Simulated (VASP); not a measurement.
# NaLaMgTeO6 (Cm) in VASP: single point with PBEsol

Aim: the single point of NaLaMgTeO6 with PBEsol.

Everything below comes from runs of VASP 6.6.1. Logs are shortened: lines on timing, memory, paths and dates and some standing lists are left out, and cuts for length are marked.

## Step 1: The cell of the first run

Symmetry: Cm, No. 8, monoclinic system. Conventional cell: a = 9.722 Å, b = 5.614 Å, c = 5.638 Å, α = 90.00°, β = 125.35°, γ = 90.00°. Within 3.2 Å of La (site symmetry m) lie 11 O at 2.41 to 3.11 Å. Within 2.8 Å of Mg (site symmetry m) lie 6 O at 2.08 to 2.12 Å. Na (site symmetry m) has 11 O at 2.43 to 3.09 Å within 3.2 Å. O (site symmetry 1) has 1 Te at 1.95 Å and 1 Mg at 2.08 Å and 1 La at 2.53 Å and 1 Na at 2.55 Å within 2.6 Å. Within 2.6 Å of O (site symmetry 1) lie 1 Te at 1.95 Å and 1 Mg at 2.09 Å and 1 La at 2.53 Å and 1 Na at 2.60 Å. Within 2.6 Å of O (site symmetry m) lie 1 Te at 1.94 Å and 1 Mg at 2.10 Å and 1 Na at 2.43 Å. Within 2.6 Å of O (site symmetry m) lie 1 Te at 1.96 Å and 1 Mg at 2.12 Å and 1 La at 2.41 Å. Te (site symmetry m) has 6 O at 1.94 to 1.96 Å within 2.6 Å.

## Step 2: Single point, PBEsol

Contents of INCAR:

```
SYSTEM = NaLaMgTeO6
PREC = Accurate
ENCUT = 520
EDIFF = 1E-6
ISMEAR = 0
SIGMA = 0.1
LREAL = .FALSE.
LASPH = .TRUE.
NELM = 60
ALGO = Normal
ISIF = 2
LWAVE = .FALSE.
LCHARG = .FALSE.
GGA = PS
NBANDS = 42
```

Contents of KPOINTS:

```
regular mesh
0
G
  4 4 4
  0 0 0
```

Contents of POSCAR:

```
NaLaMgTeO6
1.0
    4.8611691000     -2.8071994700      0.0000000000
    4.8611691000      2.8071994700      0.0000000000
   -3.2614171300      0.0000000000      4.5985393800
La Mg Na O Te
1 1 1 6 1
Direct
    0.7490370000      0.7490370000      0.2601170000
    0.0007670000      0.0007670000      0.0025540000
    0.2482550000      0.2482550000      0.7402580000
    0.3037160000      0.7836980000      0.3013480000
    0.2113840000      0.7046470000      0.6945880000
    0.7046470000      0.2113840000      0.6945880000
    0.7836980000      0.3037160000      0.3013480000
    0.2601960000      0.2601960000      0.1836830000
    0.7392050000      0.7392050000      0.8223110000
    0.4990940000      0.4990940000      0.4992050000
```

Potentials or basis: VASP PAW PBE potentials, release 64 (La, Mg, Na_pv, O, Te).

Launch:

```sh
$ cat potpaw_PBE.64/La/POTCAR potpaw_PBE.64/Mg/POTCAR potpaw_PBE.64/Na_pv/POTCAR potpaw_PBE.64/O/POTCAR potpaw_PBE.64/Te/POTCAR > POTCAR
$ mpirun -np 1 vasp_std > vasp.out
```

OUTCAR:

```text
SYSTEM = NaLaMgTeO6
   PREC = Accurate
   ENCUT = 520
   EDIFF = 1E-6
   ISMEAR = 0
   LREAL = .FALSE.
   LASPH = .TRUE.
   NELM = 60
   ISIF = 2
   GGA = PS

 ion  position               nearest neighbor table
   1  0.749  0.749  0.260-   9 2.41   7 2.53   4 2.53   5 2.53   6 2.53  10 3.39   2 3.41   2 3.43
                             2 3.43  10 3.44  10 3.44   2 3.49  10 3.50
   2  0.001  0.001  0.003-   4 2.08   7 2.08   6 2.09   5 2.09   8 2.10   9 2.12   1 3.41   1 3.43
                             1 3.43   1 3.49
   3  0.248  0.248  0.740-
   4  0.304  0.784  0.301-  10 1.95   2 2.08   1 2.53
   5  0.211  0.705  0.695-  10 1.95   2 2.09   1 2.53
   6  0.705  0.211  0.695-  10 1.95   2 2.09   1 2.53
   7  0.784  0.304  0.301-  10 1.95   2 2.08   1 2.53
   8  0.260  0.260  0.184-  10 1.94   2 2.10
   9  0.739  0.739  0.822-  10 1.96   2 2.12   1 2.41
  10  0.499  0.499  0.499-   8 1.94   6 1.95   5 1.95   7 1.95   4 1.95   9 1.96   1 3.39   1 3.44
                             1 3.44   1 3.50

  LATTYP: Found a base centered monoclinic cell.
 ALAT       =     9.7223382000
 B/A-ratio  =     0.5774741451
 C/A-ratio  =     0.5798684693
 COS(beta)  =    -0.5785036844

  Lattice vectors:

 A1 = (   4.8611691000,  -2.8071994700,   0.0000000000)
 A2 = (   4.8611691000,   2.8071994700,   0.0000000000)
 A3 = (  -3.2614171300,   0.0000000000,   4.5985393800)

Analysis of symmetry for initial positions (statically):
=====================================================================
 Subroutine PRICEL returns:
 Original cell was already a primitive cell.

 Routine SETGRP: Setting up the symmetry group for a
 base centered monoclinic supercell.

 Subroutine GETGRP returns: Found  2 space group operations
 (whereof  2 operations were pure point group operations)
 out of a pool of  4 trial point group operations.

The static configuration has the point symmetry C_1h.

Analysis of symmetry for dynamics (positions and initial velocities):
=====================================================================
 Subroutine PRICEL returns:
 Original cell was already a primitive cell.

 Routine SETGRP: Setting up the symmetry group for a
 base centered monoclinic supercell.

 Subroutine GETGRP returns: Found  2 space group operations
 (whereof  2 operations were pure point group operations)
 out of a pool of  4 trial point group operations.

The dynamic configuration has the point symmetry C_1h.

 Subroutine INISYM returns: Found  2 space group operations
 (whereof  2 operations are pure point group operations),
 and found     1 'primitive' translations

----------------------------------------------------------------------------------------

                                     Primitive cell

  volume of cell :     125.5058

  direct lattice vectors                    reciprocal lattice vectors
     4.861169100 -2.807199470  0.000000000     0.102855916 -0.178113456  0.072948390
     4.861169100  2.807199470  0.000000000     0.102855916  0.178113456  0.072948390
    -3.261417130  0.000000000  4.598539380     0.000000000  0.000000000  0.217460354

  length of vectors
     5.613495692  5.613495692  5.637677370     0.218232010  0.218232010  0.217460354

  position of ions in fractional coordinates (direct lattice)
     0.749037000  0.749037000  0.260117000
     0.000767000  0.000767000  0.002554000
     0.248255000  0.248255000  0.740258000
     0.303716000  0.783698000  0.301348000
     0.211384000  0.704647000  0.694588000
     0.704647000  0.211384000  0.694588000
     0.783698000  0.303716000  0.301348000
     0.260196000  0.260196000  0.183683000
     0.739205000  0.739205000  0.822311000
     0.499094000  0.499094000  0.499205000

  ion indices of the primitive-cell ions
   primitive index   ion index
                 1           1
                 2           2
                 3           3
                 4           4
                 5           5
                 6           6
                 7           7
                 8           8
                 9           9
                10          10

----------------------------------------------------------------------------------------

 KPOINTS: regular mesh

Automatic generation of k-mesh.
 Grid dimensions read from file:
 generate k-points for:    4    4    4

 Generating k-lattice:

  Cartesian coordinates                     Fractional coordinates (reciprocal lattice)
     0.025713979 -0.044528364  0.018237098     0.250000000  0.000000000  0.000000000
     0.025713979  0.044528364  0.018237098     0.000000000  0.250000000  0.000000000
     0.000000000  0.000000000  0.054365088     0.000000000  0.000000000  0.250000000

  Length of vectors
     0.054558003  0.054558003  0.054365088

  Shift w.r.t. Gamma in fractional coordinates (k-lattice)
     0.000000000  0.000000000  0.000000000

 Subroutine IBZKPT returns following result:
 ===========================================

 Found     24 irreducible k-points:

 Following reciprocal coordinates:
            Coordinates               Weight
  0.000000  0.000000  0.000000      1.000000
  0.250000  0.000000 -0.000000      4.000000
  0.500000  0.000000 -0.000000      2.000000
  0.250000  0.250000 -0.000000      2.000000
  0.500000  0.250000  0.000000      4.000000
 -0.250000  0.250000  0.000000      2.000000
[... 16 lines left out ...]
 -0.250000  0.250000  0.500000      2.000000
  0.500000  0.500000  0.500000      1.000000
   k-points           NKPTS =     24   k-points in BZ     NKDIM =     24   number of bands    NBANDS=     42
   number of dos      NEDOS =    301   number of ions     NIONS =     10
   total plane-waves  NPLWV =  74088
   dimension x,y,z NGX =    42 NGY =   42 NGZ =   42
   dimension x,y,z NGXF=    84 NGYF=   84 NGZF=   84
   ions per type =               1   1   1   6   1
   NGX,Y,Z   is equivalent  to a cutoff of  12.44, 12.44, 12.39 a.u.
   NGXF,Y,Z  is equivalent  to a cutoff of  24.88, 24.88, 24.77 a.u.
 SYSTEM =  NaLaMgTeO6
   PREC   = accura    normal or accurate (medium, high low for compatibility)
   ISTART =      0    job   : 0-new  1-cont  2-samecut
   ICHARG =      2    charge: 1-file 2-atom 10-const
   ISPIN  =      1    spin polarized calculation?
   LNONCOLLINEAR =      F non collinear calculations
   LSORBIT =      F    spin-orbit coupling
   LASPH  =      T    aspherical Exc in radial PAW
   ENCUT  =  520.0 eV  38.22 Ry    6.18 a.u.  10.44 10.44 10.48*2*pi/ulx,y,z
   NELM   =     60;   NELMIN=  2; NELMDL= -5     # of ELM steps
   EDIFF  = 0.1E-05   stopping-criterion for ELM
   LREAL  =      F    real-space projection
   EDIFFG = 0.1E-04   stopping-criterion for IOM
   NSW    =      0    number of steps for IOM
   IBRION =     -1    ionic relax: 0-MD 1-quasi-New 2-CG
   NFREE  =      0    steps in history (QN), initial steepest desc. (CG)
   ISIF   =      2    stress and relaxation
   ISYM   =      2    0-nonsym 1-usesym 2-fastsym
   POTIM  = 0.5000    time-step for ionic-motion
   TEBEG  =    0.0;   TEEND  =   0.0 temperature during run
   PSTRESS=    0.0 pullay stress
   NELECT =      62.0000    total number of electrons
   NUPDOWN=      -1.0000    fix difference up-down
   EMIN   =  10.00;   EMAX   =-10.00  energy-range for DOS
   EFERMI =   0.00;   METHOD = LEGACY
   ISMEAR =     0;   SIGMA  =   0.10  broadening in eV -4-tet -1-fermi 0-gaus
   EFERMI_NEDOS =   21; number of points for ismear=-14 and -15
   IALGO  =     38    algorithm
   IMIX   =      4    mixing-type and parameters
     AMIX     =   0.40;   BMIX     =  1.00
     AMIX_MAG =   1.60;   BMIX_MAG =  1.00
  volume/ion in A,a.u.               =      12.55        84.70
  Fermi-wavevector in a.u.,A,eV,Ry     =   1.294148  2.445586 22.787312  1.674820
  Thomas-Fermi vector in A             =   2.425749
   LORBIT       =      0    0 simple, 1 ext, 2 COOP (PROOUT), +10 PAW based schemes
   GGA     = PS    functional components
   LHFCALC =     F    Hartree Fock is set to
   AEXX    =    0.0000 exact exchange contribution
   IVDW    =     0    specifies the selected vdW correction
   LEPSILON=     F    determine dielectric tensor
   LRPA    =     F    only Hartree local field effects (RPA)
 non-spin polarized calculation
 Gauss-broadening in eV      SIGMA  =   0.10
  energy-cutoff  :      520.00
  volume of cell :      125.51
 maximum number of plane-waves:      3403
 NGX is ok and might be reduce to    42
   NGX = 21   NGY = 21   NGZ = 21

 number of electron      62.0000002 magnetization

 Free energy of the ion-electron system (eV)
  ---------------------------------------------------
  ext. energy  EPLUGINS =         0.00000000
  ---------------------------------------------------
  free energy    TOTEN  =       -65.70561959 eV

  energy without entropy =      -65.70561959  energy(sigma->0) =      -65.70561959

 E-fermi :   4.9003     XC(G=0): -10.7652

 val. band max:        4.4364506806   @ k =   0.5000   0.5000  -0.0000
 cond. band min:       6.8651311250   @ k =   0.0000   0.0000   0.0000
 fundamental gap:      2.4286804445
 Fermi energy:         4.9003441297

 k-point     1 :       0.0000    0.0000    0.0000
  band No.  band energies     occupation
      1     -25.8800      2.00000
      2     -16.4717      2.00000
      3     -16.4574      2.00000
      4     -16.4399      2.00000
      5     -14.6111      2.00000
      6     -12.6620      2.00000
[... 34 lines left out ...]
     41       9.8835      0.00000
     42       9.9768      0.00000

 k-point     2 :       0.2500    0.0000   -0.0000
  band No.  band energies     occupation
      1     -25.8770      2.00000
      2     -16.4747      2.00000
      3     -16.4611      2.00000
      4     -16.4407      2.00000
      5     -14.6040      2.00000
      6     -12.7046      2.00000
[... 979 lines left out ...]
     41      11.0793      0.00000
     42      11.4321      0.00000

 k-point    24 :       0.5000    0.5000    0.5000
  band No.  band energies     occupation
      1     -25.8735      2.00000
      2     -16.4806      2.00000
      3     -16.4595      2.00000
      4     -16.4466      2.00000
      5     -14.6458      2.00000
      6     -13.0193      2.00000
[... 34 lines left out ...]
     41      10.5043      0.00000
     42      10.8860      0.00000

------------------------ aborting loop because EDIFF is reached ----------------------------------------

  FORCE on cell =-STRESS in cart. coord.  units (eV):
  Direction    XX          YY          ZZ          XY          YZ          ZX
  --------------------------------------------------------------------------------------
  -------------------------------------------------------------------------------------
  Total       -4.8065847     -4.5628583     -4.7242541      0.0000000      0.0000000      0.1081940
  in kB      -61.3597071    -58.2483533    -60.3086939      0.0000000      0.0000000      1.3811791
  external PRESSURE =     -59.9722514 kB  Pullay stress =       0.0000000 kB

 VOLUME and BASIS-vectors are now :
 -----------------------------------------------------------------------------
  energy-cutoff  :      520.00
  volume of cell :      125.51
      direct lattice vectors                 reciprocal lattice vectors
     4.861169100 -2.807199470  0.000000000     0.102855916 -0.178113456  0.072948390
     4.861169100  2.807199470  0.000000000     0.102855916  0.178113456  0.072948390
    -3.261417130  0.000000000  4.598539380     0.000000000  0.000000000  0.217460354

 POSITION                                       TOTAL-FORCE (eV/Angst)
 -----------------------------------------------------------------------------------
      6.43404      0.00000      1.19616        -0.019066     -0.000000      0.057431
     -0.00087      0.00000      0.01174        -0.002822     -0.000000     -0.008661
     -0.00067      0.00000      3.40411        -0.001235     -0.000000     -0.012030
      4.30328      1.34741      1.38576        -0.000665     -0.180296      0.103007
      2.18764      1.38469      3.19409         0.072011     -0.097287     -0.175169
      2.18764     -1.38469      3.19409         0.072011      0.097287     -0.175169
      4.30328     -1.34741      1.38576        -0.000665      0.180296      0.103007
      1.93065      0.00000      0.84467         0.126216     -0.000000      0.154721
      4.50490      0.00000      3.78143        -0.205823     -0.000000     -0.046231
      3.22424      0.00000      2.29561        -0.039961     -0.000000     -0.000906
 -----------------------------------------------------------------------------------
    total drift:                               -0.000357     -0.000000      0.000281

  FREE ENERGIE OF THE ION-ELECTRON SYSTEM (eV)
  ---------------------------------------------------
  free  energy   TOTEN  =       -65.7056195920 eV

  energy  without entropy=      -65.7056195920  energy(sigma->0) =      -65.70561959
```

Run time: 4.5 min. Hardware: 1 thread of Oxide Virtual Turin-like, shared host; peak memory 0.31 GiB.

What came out:

| Property | Result |
| --- | --- |
| Free energy | -65.7056 eV |
| Pressure | -6.0 GPa |
| Largest force | 0.213 eV/Å |
| Band gap on the k mesh | 2.43 eV, indirect (least direct gap 2.51 eV) |

Forces on the atoms (eV/Å):
```
La  -0.019  0.000  0.057
Mg  -0.003  0.000 -0.009
Na  -0.001  0.000 -0.012
O   -0.001 -0.180  0.103
O    0.072 -0.097 -0.175
O    0.072  0.097 -0.175
O   -0.001  0.180  0.103
O    0.126  0.000  0.155
O   -0.206  0.000 -0.046
Te  -0.040  0.000 -0.001
```

Stress tensor (GPa, compression positive):
```
-6.14  0.00  0.14
 0.00 -5.82  0.00
 0.14  0.00 -6.03
```

Levels at points of the mesh, in eV from the valence-band top:
```
           k point  band 29  band 30  band 31  band 32  band 33  band 34
(0.00, 0.00, 0.00)    -0.49    -0.31    -0.08     2.43     4.63     4.64
(0.50, 0.00, 0.00)    -0.56    -0.40    -0.31     3.74     4.56     4.61
(0.50, 0.50, 0.00)    -0.77    -0.65     0.00     3.75     4.52     4.56
(0.00, 0.00, 0.50)    -0.40    -0.18    -0.17     3.52     4.55     4.61
(0.50, 0.00, 0.50)    -0.74    -0.64    -0.09     3.91     4.55     4.58
(0.50, 0.50, 0.50)    -0.38    -0.33    -0.09     3.60     4.51     4.61
```

Caveat: the PAW data sets were made with another functional, which shifts forces and pressure a little; spin-orbit coupling is left out, which moves the levels of the heavy elements.
